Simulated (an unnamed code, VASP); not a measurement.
# Cross-check of GeAs between VASP and the unnamed code

One calculation is typed for both programs; each brings its own data sets. How far apart do they land? Of the first pair: The structure shown is the start of the unnamed-code relaxation below; VASP solves that cell, so the two are compared at the walk's first step.

Main program and level: unnamed code; plane waves, with VASP 6.6.1 beside it; PBE with D3(BJ).

### 1. The starting structure

The cell holds 12 atoms: 6 As and 6 Ge. Cell: a = 3.788 Å, b = 11.203 Å, c = 37.200 Å, α = 90.0°, β = 90.0°, γ = 80.3°. It derives from GeAs. Vacuum lies along c.

### 2. The unnamed code: relaxation, PBE with D3(BJ)

The unnamed code runs on its PAW soft_1 files.

The two programs are compared at the cell with which this relaxation starts, whose forces are those of its first step.

File input.yaml:

```yaml
crystal:
  lattice:
    - [3.7876454951, 0.0, 0.0]
    - [1.8836007028, 11.0434053569, 0.0]
    - [0.0, 0.0, 37.2]
  atoms:
    - { symbol: As, position: [0.33767838, 0.32425836, 0.4327270648] }
    - { symbol: As, position: [0.68247534, 0.63570067, 0.4505678312] }
    - { symbol: As, position: [0.99231659, 0.01172938, 0.4522589354] }
    - { symbol: Ge, position: [0.79047176, 0.41896745, 0.4640490127] }
    - { symbol: Ge, position: [0.42840749, 0.14100279, 0.4699865656] }
    - { symbol: Ge, position: [0.16318265, 0.67468148, 0.4915398305] }
    - { symbol: Ge, position: [0.05414, 0.88996303, 0.5084601695] }
    - { symbol: Ge, position: [0.78891515, 0.42364172, 0.5300134344] }
    - { symbol: Ge, position: [0.42685088, 0.14567706, 0.5359509873] }
    - { symbol: As, position: [0.22500606, 0.55291512, 0.5477410646] }
    - { symbol: As, position: [0.53484731, 0.92894384, 0.5494321688] }
    - { symbol: As, position: [0.87964427, 0.24038614, 0.5672729352] }
  periodic: [true, true, false]
kpoints:
  mp_grid: { grid: [6, 2, 1] }
hamiltonian:
  xc: pbe
  dispersion: d3bj
  pseudopotentials: { kind: paw, paw: { folder: soft_1 } }
scf:
  occupations: { method: fermi_dirac, width: 0.02 }
relax:
  f_tol: 0.01
  max_steps: 100
  cell: {}
output:
  write_density: true
  write_potential: true
  elf: true
  volumetric_format: npy
```

The run is started by

```
> dft run input.yaml --threads 4 --pin off --max-ram 17510MiB --backend cpu --events-out ev --progress --plain --runs-dir out
```

Numbers of over 12 decimals in the logs are rounded to 6 here.

The log of the run:

```text
Engine: dft, x86_64-unknown-linux-gnu
Pseudopotentials: kind: paw
Pseudopotential: As, paw, valence charge 15, recommended cutoff 420 eV (normal), soft_1/As.paw
Pseudopotential: Ge, paw, valence charge 14, recommended cutoff 420 eV (normal), soft_1/Ge.paw
Functional definition: PBE
  parameter kappa = 0.804
  parameter beta = 0.066725
  exchange = pbe_x(kappa = kappa, mu = beta*pi^2/3)
  correlation = pbe_c(beta = beta)
Crystal: 12 atoms, lattice volume = 1556.020 Å³
Basis set: ecut = 420 eV, 30503 PW (Γ), exchange–correlation on 54×150×500 points (8 copies of the dense FFT grid, shifted against one another)
Bands: 105, of which v1, the nominal top of the filled ones, is band 87 counted from 1 (86 counted from 0)
Symmetry: 2 space group operations
Space group: P-1 (ITA 2), of the structure as read, at distance tolerance 1.2e-4 Å
k-points: 8 of 12
Non-local potential: As, projectors of the file, l = 0: 2, l = 1: 2, l = 2: 3, l = 3: 1
Non-local potential: Ge, projectors of the file, l = 0: 2, l = 1: 2, l = 2: 3, l = 3: 1
PAW form: soft (Blöchl's): semilocal exchange-correlation on the pseudo side does not see the compensation charge
PAW one-centre angular grid: As, 590 points (default); XC on 64 Gauss nodes
PAW one-centre angular grid: Ge, 590 points (default); XC on 64 Gauss nodes
Initial density: superposition of atomic densities (neutral atoms: chi_scale 0, normalization atom)
Initial wavefunctions: pseudopotential atomic-orbital guess
Functional: x = pbe(κ = 0.804, μ = 0.219515), c = pbe(β = 0.066725)
iter 1 solved again at ethr=1.55e-3 eV; its pass at ethr=3.10e-3 eV (dr2=2.69e0 eV) is discarded
SCF iter   1: F=—  HF=-54910.413674 eV  |F-HF|=—  |Δ(HF+E_count)|=         —  Δρ=1.37e-2  dr2=2.67e0  ethr=1.55e-3  ⟨swp⟩=4.2  Hψ=4632  notcnv=0
preconditioner: auto → Resta (q_TF=auto, 1.894 Å⁻¹)  ε∞=1.6  [insulator: Δε(μ)=1.513 eV  Ē_g=9.098 eV  σ=0.020 eV  W_gap=1.00  n_scr=172 (ndim 8)  ℏωp=6.9 eV  f_vac=0.783  D(μ)=0.00/eV (n_scr^D=0)  ε∞_Penn≈1.6  vacuum switching on, ρ_ref=6.0e-3 e/Å³]
SCF iter   2: F=—  HF=-54910.060202 eV  |F-HF|=—  |Δ(HF+E_count)|=   3.53e-1  Δρ=7.12e-3  dr2=5.94e-1  ethr=1.54e-3  ⟨swp⟩=3.6  Hψ=1537  notcnv=0  defer=27
SCF iter   3: F=—  HF=-54910.067284 eV  |F-HF|=—  |Δ(HF+E_count)|=   7.08e-3  Δρ=1.99e-3  dr2=3.26e-1  ethr=3.41e-4  ⟨swp⟩=3.9  Hψ=1368  notcnv=0  defer=65
SCF iter   4: F=—  HF=-54910.014784 eV  |F-HF|=—  |Δ(HF+E_count)|=   5.25e-2  Δρ=7.28e-4  dr2=3.75e-2  ethr=1.87e-4  ⟨swp⟩=4.0  Hψ=1122  notcnv=0  defer=92
SCF iter   5: F=—  HF=-54910.009710 eV  |F-HF|=—  |Δ(HF+E_count)|=   5.07e-3  Δρ=3.29e-4  dr2=2.43e-3  ethr=2.16e-5  ⟨swp⟩=3.4  Hψ=1232  notcnv=0  defer=92
SCF iter   6: F=—  HF=-54910.010039 eV  |F-HF|=—  |Δ(HF+E_count)|=   3.29e-4  Δρ=1.67e-4  dr2=7.01e-4  ethr=1.40e-6  ⟨swp⟩=3.0  Hψ=1148  notcnv=0  defer=92
SCF iter   7: F=—  HF=-54910.010129 eV  |F-HF|=—  |Δ(HF+E_count)|=   9.04e-5  Δρ=6.24e-5  dr2=6.47e-5  ethr=4.03e-7  ⟨swp⟩=2.9  Hψ=986  notcnv=0  defer=92
SCF iter   8: F=—  HF=-54910.009875 eV  |F-HF|=—  |Δ(HF+E_count)|=   2.54e-4  Δρ=2.14e-5  dr2=7.91e-6  ethr=3.72e-8  ⟨swp⟩=3.1  Hψ=1274  notcnv=0  defer=92
SCF iter   9: F=—  HF=-54910.009884 eV  |F-HF|=—  |Δ(HF+E_count)|=   9.23e-6  Δρ=6.47e-6  dr2=1.02e-6  ethr=4.55e-9  ⟨swp⟩=3.1  Hψ=1206  notcnv=0  defer=92
SCF iter  10: F=—  HF=-54910.009885 eV  |F-HF|=—  |Δ(HF+E_count)|=   1.05e-6  Δρ=3.20e-6  dr2=4.51e-7  ethr=5.84e-10  ⟨swp⟩=2.9  Hψ=1113  notcnv=0  defer=92
SCF iter  11: F=-54910.009885 eV  HF=-54910.009885 eV  |F-HF|=1.83e-8  |Δ(HF+E_count)|=   8.61e-8  Δρ=1.15e-6  dr2=1.72e-8  ethr=5.75e-11  ⟨swp⟩=10.5  Hψ=6461  notcnv=0
SCF 1 converged in 11 iterations: F = -54910.009885 eV  dr2 = 1.72e-8
  greatest PAW one-centre occupation: 0.999 electrons in one spin orbital (limit 2), on the As atom at site 10 (counted from 0), in its partial waves of l = 2
relax step   1: F+E_penalty+E_count = -54910.00988507 eV  Δ(F+E_penalty+E_count) = +0.000e0 eV  max|allowed force component| = 2.449e-1 eV/Å  Δτ_max = 0.0000 Å  P = +0.010 N/m  Ω = 1556.020 Å³  fix = [c, alpha, beta]  reactions: c +0.000 N/m; alpha +0.000, beta +0.000 N/m/rad  (11 SCF iters, dr2 threshold 1.00e-7 eV, accepted)
Crystal: 12 atoms, lattice volume = 1527.539 Å³
Basis set: ecut = 420 eV, 29963 PW (Γ), exchange–correlation on 54×150×500 points (8 copies of the dense FFT grid, shifted against one another)
Initial density: handed on by an earlier stage of this run
Initial wavefunctions: those handed on with the density
iter 1 solved again at ethr=2.27e-5 eV; its pass at ethr=3.10e-3 eV (dr2=3.95e-2 eV) is discarded
SCF iter   1: F=—  HF=-54910.028454 eV  |F-HF|=—  |Δ(HF+E_count)|=         —  Δρ=1.85e-3  dr2=4.06e-2  ethr=2.27e-5  ⟨swp⟩=8.1  Hψ=4096  notcnv=0  defer=5
[...]
SCF converged after 6 iterations
Free energy (F): -54910.040192 eV
Harris-Foulkes:  -54910.040192 eV  (|F-HF|=5.02e-10)
Internal energy: -54910.040192 eV  (E = F + TS)
E sigma→0 (E₀):  -54910.040192 eV
Fermi energy:    -4.418272 eV
--- Per-component energies (eV) ---
  E_band       = -4723.089144
  E_kinetic    = 1134.390461
  E_local      = -512200.023717  (includes V_loc(G=0)·N_el)
  E_nonlocal   = -1052.322907
  E_hartree    = 255322.194568
  E_xc         = -848.568044
  E_vxc        = -827.558006  (∫ρ·V_xc dr)
  E_paw        = -24160.209143  (= ΣΔE_a)
  E_vpaw       = -2421.963734  (= ΣTr[D̂ρ^β])
  E_aug_tail   = 0.000048  (compensation charges beyond the density's cutoff)
  E_ewald      = 226897.318292
  E_disp       = -2.819750  (pairwise vdW)
  E_smearing   = -0.000000  (= −TS)
  E_closure    = -0.000000  (closes the sum)
  Σ components = -54910.040192   (vs F -54910.040192, Δ=0.00e0)
--- Forces (eV/Å), atoms counted from 1 ---
  atom   1  As    -0.00071362    -0.00178084    -0.00062785
  atom   2  As    -0.00011628     0.00027383     0.00016117
  atom   3  As     0.00058115    -0.00135570     0.00103963
  atom   4  Ge     0.00047758    -0.00152054     0.00281170
  atom   5  Ge    -0.00056478     0.00211504    -0.00147937
  atom   6  Ge     0.00018148    -0.00113273    -0.00025652
  atom   7  Ge    -0.00018148     0.00113273     0.00025652
  atom   8  Ge     0.00056478    -0.00211504     0.00147937
  atom   9  Ge    -0.00047758     0.00152054    -0.00281170
  atom  10  As    -0.00058115     0.00135570    -0.00103963
  atom  11  As     0.00011628    -0.00027383    -0.00016117
  atom  12  As     0.00071362     0.00178084     0.00062785
  max |Σ_I F_I| component: 2.17e-19 eV/Å
--- 2D stress c σ (N/m, compression-positive) ---
        0.000946       0.000861      -0.000000
        0.000861      -0.001275       0.000000
       -0.000000       0.000000      -0.000000
  P = ½ c Tr σ = -0.0002 N/m
--- Band table (eV; the first three rows and the last of 8) ---
  k-point 0: bands = [... 83 lower, -5.7486, -5.6708, -5.5547, -5.4732, -3.6729, -3.6587, -3.4316, -3.1121, ... 14 higher]
  k-point 1: bands = [... 83 lower, -5.6566, -5.4891, -5.3806, -5.1533, -3.6358, -3.5838, -3.3944, -3.0992, ... 14 higher]
  k-point 2: bands = [... 83 lower, -6.2004, -5.9431, -5.7812, -5.5367, -2.9690, -2.7760, -2.5634, -2.5029, ... 14 higher]
  k-point 7: bands = [... 83 lower, -6.6467, -6.5803, -6.1725, -6.1332, -3.5817, -3.3562, -3.2852, -2.6588, ... 14 higher]
  ° read free of the cell's end (the report's vacuum.weakly_bound_levels)
--- Relaxed structure (5 steps of the walk, 5 accepted, 1 SCFs on fresh bases) ---
  F+E_penalty+E_count = -54910.04019245 eV   max|allowed force component| = 2.812e-3 eV/Å   (the final SCF, on the basis selected at the relaxed cell)
  cell:  # Å, volume = 1537.5088 Å³
    - [3.776997, 0.00146515, 0]
    - [1.882577, 10.943521, 0]
    - [0, 0, 37.2]
  atoms:
    - { symbol: As, position: [0.337793, 0.324024, 0.431627] }
    - { symbol: As, position: [0.680363, 0.638498, 0.449643] }
    - { symbol: As, position: [0.995392, 0.00861207, 0.451658] }
    - { symbol: Ge, position: [0.790000, 0.419431, 0.463744] }
    - { symbol: Ge, position: [0.429543, 0.140549, 0.469851] }
    - { symbol: Ge, position: [0.162613, 0.674243, 0.491336] }
    - { symbol: Ge, position: [0.054710, 0.890402, 0.508664] }
    - { symbol: Ge, position: [0.787780, 0.424095, 0.530149] }
    - { symbol: Ge, position: [0.427323, 0.145214, 0.536256] }
    - { symbol: As, position: [0.221931, 0.556032, 0.548342] }
    - { symbol: As, position: [0.536960, 0.926147, 0.550357] }
    - { symbol: As, position: [0.879529, 0.240621, 0.568373] }
```

Elapsed: 2 min, on 4 threads of Intel Xeon Platinum 8488C (Sapphire Rapids), shared host; peak memory 3.9 GiB.

### 3. VASP: single point, PBE with D3(BJ), start cell, pair 1

The same cell, functional, mesh and smearing now go to VASP, with its own data sets.

Lines of VASP's logs that name or quote its potential files are left out.

File INCAR:

```
SYSTEM = GeAs
PREC = Accurate
ENCUT = 410
EDIFF = 1E-06
NELM = 120
ISMEAR = -1
SIGMA = 0.02
LREAL = .FALSE.
ALGO = Normal
GGA = PE
IVDW = 12
NBANDS = 70
LORBIT = 11
LWAVE = .FALSE.
LCHARG = .FALSE.
ISIF = 2
LDIPOL = .TRUE.
IDIPOL = 3
DIPOL = 0.5 0.5 0.5
LVHAR = .TRUE.
LASPH = .TRUE.
GGA_COMPAT = .FALSE.
EFERMI = MIDGAP
NELMDL = -8
KPAR = 2
```

File POSCAR:

```
GeAs
1.0
    3.7876450000      0.0000000000      0.0000000000
    1.8836010000     11.0434050000      0.0000000000
    0.0000000000      0.0000000000     37.2000000000
As Ge
6 6
Direct
    0.3376783002      0.3242584149      0.4327270699
    0.6824754102      0.6357006738      0.4505678226
    0.9923167504      0.0117293534      0.4522589247
    0.2250058965      0.5529151561      0.5477410753
    0.5348472368      0.9289438357      0.5494321774
    0.8796443017      0.2403861852      0.5672729301
    0.7904717923      0.4189674290      0.4640490054
    0.4284076225      0.1410027976      0.4699865591
    0.1631827324      0.6746814954      0.4915398387
    0.0541399145      0.8899630141      0.5084601613
    0.7889152885      0.4236417120      0.5300134409
    0.4268508546      0.1456770806      0.5359509946
```

File KPOINTS:

```
Automatic mesh
0
Gamma
6 2 1
0 0 0
```

The projector-augmented-wave data sets are As and Ge_d (PBE family, release 64).

The run is started by

```
> mpirun -np 2 vasp_std
```

The log of the run:

```text
[banner, memory and clock lines left out]
running    2 mpi-ranks, on    1 nodes
 distrk:  each k-point on    1 cores,    2 groups
 distr:  one band on    1 cores,    1 groups

 POSCAR found type information on POSCAR AsGe
 POSCAR found :  2 types and      12 ions
 LDA part: xc-table for (Slater+PW92), standard interpolation
 POSCAR, INCAR and KPOINTS ok, starting setup
 FFT: planning ... GRIDC
 FFT: planning ... GRID_SOFT
 FFT: planning ... GRID
 WAVECAR not read
 entering main loop
       N       E                     dE             d eps       ncg     rms          rms(c)
DAV:   1     0.804443147817E+03    0.80444E+03   -0.45677E+04  1368   0.132E+03
DAV:   2     0.556942693400E+02   -0.74875E+03   -0.73048E+03  1568   0.286E+02
DAV:   3    -0.510041824097E+02   -0.10670E+03   -0.10597E+03  1592   0.138E+02
DAV:   4    -0.559175408355E+02   -0.49134E+01   -0.48774E+01  1298   0.381E+01
DAV:   5    -0.560948142179E+02   -0.17727E+00   -0.17698E+00  1642   0.605E+00
DAV:   6    -0.560993122181E+02   -0.44980E-02   -0.44970E-02  1594   0.804E-01
DAV:   7    -0.560994673840E+02   -0.15517E-03   -0.15515E-03  1650   0.135E-01
DAV:   8    -0.560994727172E+02   -0.53332E-05   -0.53322E-05  1594   0.239E-02    0.795E+00
DAV:   9    -0.556935628835E+02    0.40591E+00   -0.31936E-01  1312   0.285E+00    0.469E+00
DAV:  10    -0.554945358013E+02    0.19903E+00   -0.55071E-01  1208   0.317E+00    0.469E-01
DAV:  11    -0.554979043639E+02   -0.33686E-02   -0.59274E-02  1336   0.308E+00    0.295E-01
DAV:  12    -0.554978645135E+02    0.39850E-04   -0.71474E-03  1376   0.158E+00    0.132E-01
DAV:  13    -0.554976515754E+02    0.21294E-03   -0.29870E-03  1330   0.541E-01    0.631E-02
DAV:  14    -0.554972851920E+02    0.36638E-03   -0.13430E-03  1292   0.583E-01    0.364E-02
[...]
DAV:  20    -0.554986622794E+02   -0.19705E-03   -0.60903E-06   924   0.148E-02    0.171E-03
DAV:  21    -0.554987297104E+02   -0.67431E-04   -0.16608E-06   916   0.197E-02    0.114E-03
DAV:  22    -0.554987734655E+02   -0.43755E-04   -0.10510E-06   846   0.185E-02    0.481E-04
DAV:  23    -0.554987910228E+02   -0.17557E-04   -0.43125E-07   808   0.430E-03    0.306E-04
DAV:  24    -0.554988011046E+02   -0.10082E-04   -0.26530E-07   794   0.364E-03    0.209E-04
DAV:  25    -0.554988043980E+02   -0.32933E-05   -0.68823E-08   748   0.546E-03    0.949E-05
DAV:  26    -0.554988070618E+02   -0.26638E-05   -0.69136E-08   778   0.222E-03    0.671E-05
DAV:  27    -0.554988076353E+02   -0.57348E-06   -0.22951E-08   724   0.205E-03
   1 F= -.58305477E+02 E0= -.58305477E+02  d E =-.900516E-17
```

Hardware: 2 MPI ranks of Intel Xeon Platinum 8259CL at 2.50GHz (Skylake/Cascade Lake), shared host.

OUTCAR, selected parts (step 3):

```text
ion  position               nearest neighbor table
   1  0.338  0.324  0.433-   8 2.45   7 2.46   7 2.46
   2  0.682  0.636  0.451-   7 2.45   9 2.47   9 2.47
   3  0.992  0.012  0.452-   8 2.46   8 2.46  10 2.49
   4  0.225  0.553  0.548-  11 2.46  11 2.46   9 2.49
   5  0.535  0.929  0.549-  12 2.45  10 2.47  10 2.47
   6  0.880  0.240  0.567-  11 2.45  12 2.46  12 2.46
   7  0.790  0.419  0.464-   2 2.45  11 2.45   1 2.46   1 2.46
   8  0.428  0.141  0.470-   1 2.45  12 2.45   3 2.46   3 2.46
   9  0.163  0.675  0.492-  10 2.46   2 2.47   2 2.47   4 2.49
  10  0.054  0.890  0.508-   9 2.46   5 2.47   5 2.47   3 2.49
  11  0.789  0.424  0.530-   6 2.45   7 2.45   4 2.46   4 2.46
  12  0.427  0.146  0.536-   5 2.45   8 2.45   6 2.46   6 2.46

  LATTYP: Found a simple monoclinic cell.
 ALAT       =     3.7876450000
 B/A-ratio  =     9.8214061772
 C/A-ratio  =     2.9577455400
 COS(beta)  =    -0.1681352742

 Subroutine GETGRP returns: Found  2 space group operations
 (whereof  1 operations were pure point group operations)

The static configuration has the point symmetry C_1 .
 The point group associated with its full space group is S_2 .

 Found      8 irreducible k-points:

   k-points           NKPTS =      8   k-points in BZ     NKDIM =      8   number of bands    NBANDS=     70

   dimension x,y,z NGX =    28 NGY =   80 NGZ =  250
   dimension x,y,z NGXF=    56 NGYF=  160 NGZF=  500

   ENCUT  =  410.0 eV  30.13 Ry    5.49 a.u.   6.25 18.50 61.42*2*pi/ulx,y,z

   NELECT =     114.0000    total number of electrons

 k-points in reciprocal lattice and weights: Automatic mesh
   0.00000000  0.00000000  0.00000000       0.083
   0.16666667 -0.00000000  0.00000000       0.167
   0.33333333 -0.00000000  0.00000000       0.167
   0.50000000 -0.00000000  0.00000000       0.083
   0.00000000  0.50000000  0.00000000       0.083
   0.16666667  0.50000000  0.00000000       0.167
   0.33333333  0.50000000  0.00000000       0.167
   0.50000000  0.50000000  0.00000000       0.083

 dipolmoment           0.000000      0.000000     -0.000001 electrons x Angstroem

 average (electrostatic) potential at core
       1 -57.7225       2 -57.6436       3 -57.6069       4 -57.6069       5 -57.6436
       6 -57.7225       7 -82.4436       8 -82.4337       9 -82.4274      10 -82.4274
      11 -82.4337      12 -82.4437

 E-fermi :  -2.9218

 k-point     1 :       0.0000    0.0000    0.0000
  band No.  band energies     occupation
    ...
     53      -4.2499      2.00000
     54      -4.1724      2.00000
     55      -4.1104      2.00000
     56      -4.0755      2.00000
     57      -3.8181      2.00000
     58      -2.1775      0.00000
     59      -2.0615      0.00000
     60      -1.8126      0.00000
     61      -1.5467      0.00000
     62      -1.2203      0.00000
    ...

 k-point     2 :       0.1667   -0.0000    0.0000
  band No.  band energies     occupation
    ...
     53      -4.7143      2.00000
     54      -4.5878      2.00000
     55      -4.4446      2.00000
     56      -4.1569      2.00000
     57      -3.8632      2.00000
     58      -1.3996      0.00000
     59      -1.1417      0.00000
     60      -0.9797      0.00000
     61      -0.8890      0.00000
     62      -0.6148      0.00000
    ...

 k-point     3 :       0.3333   -0.0000    0.0000
  band No.  band energies     occupation
    ...
     53      -4.8973      2.00000
     54      -4.8382      2.00000
     55      -4.8032      2.00000
     56      -4.7028      2.00000
     57      -4.2616      2.00000
     58      -1.8544      0.00000
     59      -1.4168      0.00000
     60      -1.3424      0.00000
     61      -1.1555      0.00000
     62      -0.8102      0.00000
    ...

 Edisp (eV)   -2.80667

  Total       0.15039    -0.29224     2.10818     0.00109     0.02437    -0.03530
  in kB       0.15485    -0.30091     2.17072     0.00112     0.02509    -0.03634
  external pressure =        0.67 kB  Pullay stress =        0.00 kB

  energy-cutoff  :      410.00
  volume of cell :     1556.02
      direct lattice vectors                 reciprocal lattice vectors
     3.787645000  0.000000000  0.000000000     0.264016295 -0.045031524  0.000000000
     1.883601000 11.043405000  0.000000000     0.000000000  0.090551782  0.000000000
     0.000000000  0.000000000 37.200000000     0.000000000  0.000000000  0.026881720

 POSITION                                       TOTAL-FORCE (eV/Angst)
 -----------------------------------------------------------------------------------
      1.88978      3.58092     16.09745        -0.000402     -0.013659     -0.280775
      3.78238      7.02030     16.76112         0.000060      0.153324     -0.254851
      3.78064      0.12953     16.82403         0.014886     -0.167531     -0.238583
      1.89371      6.10607     20.37597        -0.014886      0.167531      0.238583
      3.77557     10.25870     20.43888        -0.000060     -0.153324      0.254851
      3.78457      2.65468     21.10255         0.000402      0.013659      0.280775
      3.78319      4.62683     17.26262         0.002430     -0.007753      0.154217
      1.88825      1.55715     17.48350        -0.008693      0.071008      0.122575
      1.88891      7.45078     18.28528        -0.001756     -0.097004      0.074366
      1.88140      9.82822     18.91472         0.001756      0.097004     -0.074366
      3.78610      4.67845     19.71650         0.008693     -0.071008     -0.122575
      1.89116      1.60877     19.93738        -0.002430      0.007753     -0.154217
 -----------------------------------------------------------------------------------
    total drift:                               -0.000132     -0.000193     -0.000022

  FREE ENERGIE OF THE ION-ELECTRON SYSTEM (eV)
  ---------------------------------------------------
  free  energy   TOTEN  =       -58.3054772118 eV

  energy  without entropy=      -58.3054772118  energy(sigma->0) =      -58.30547721

 vacuum level on the upper side and lower side of the slab         1.636         1.636

 total charge
# of ion       s       p       d       tot
------------------------------------------
    1        1.275   1.450   0.036   2.761
    2        1.274   1.450   0.035   2.760
    3        1.273   1.450   0.033   2.757
    4        1.273   1.450   0.033   2.757
    5        1.274   1.450   0.035   2.760
    6        1.275   1.450   0.036   2.761
    7        1.131   1.209  10.046  12.385
    8        1.133   1.199  10.045  12.377
    9        1.131   1.194  10.040  12.364
   10        1.131   1.194  10.040  12.364
   11        1.133   1.199  10.045  12.377
   12        1.131   1.209  10.046  12.385
--------------------------------------------------
tot         14.432  15.903  60.470  90.805

[... 3 further parts left out ...]
```

(Continued in part 2 of 2.)

[Lines on the potential files, build, host, timing and source positions are cut from VASP's logs without a mark.]

[Logs are printed without paths, hosts, clocks, repeated set-up lines and the standing remarks that a program may print on its own settings, such as how far it seeks lower states.]

[Hosts, paths, dates, database ids (printed as entryN), source tags and the programs' standing remarks are cut or masked in the printed files.]

[VASP runs that did not converge can be left out without a line of their own.]
